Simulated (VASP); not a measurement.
Energy against volume of Al (fcc). Computed with r2SCAN+rVV10, VASP's PBE PAW potentials (set 64) (plane waves; VASP).

```tsv
V (Å³/atom)	E (eV/atom)
14.797	-6.65596
15.269	-6.67194
15.742	-6.67775
16.214	-6.67505
16.686	-6.66525
```

Q: Fit a third-order Birch-Murnaghan equation of state.

A: 
- volume per atom: 15.81 Å³/atom
- bulk modulus: 93.7 GPa
- pressure derivative of the bulk modulus: 5.04
- lattice constant a: 3.985 Å

Measured: bulk modulus 80.8 GPa at 0 K (computed value off by +16.0 %), as given by H. Levämäki et al., Physical Review B (2014), arXiv:1402.3671 [corrected for temperature and zero-point phonon effects]; a 4.018 Å at 0 K (computed value off by -0.8 %), as given by Daniel Mejia-Rodriguez et al., Physical Review B (2018), arXiv:1807.09216 [static lattice: zero-point anharmonic expansion removed].

The compound is Al in the fcc structure. It was relaxed first.
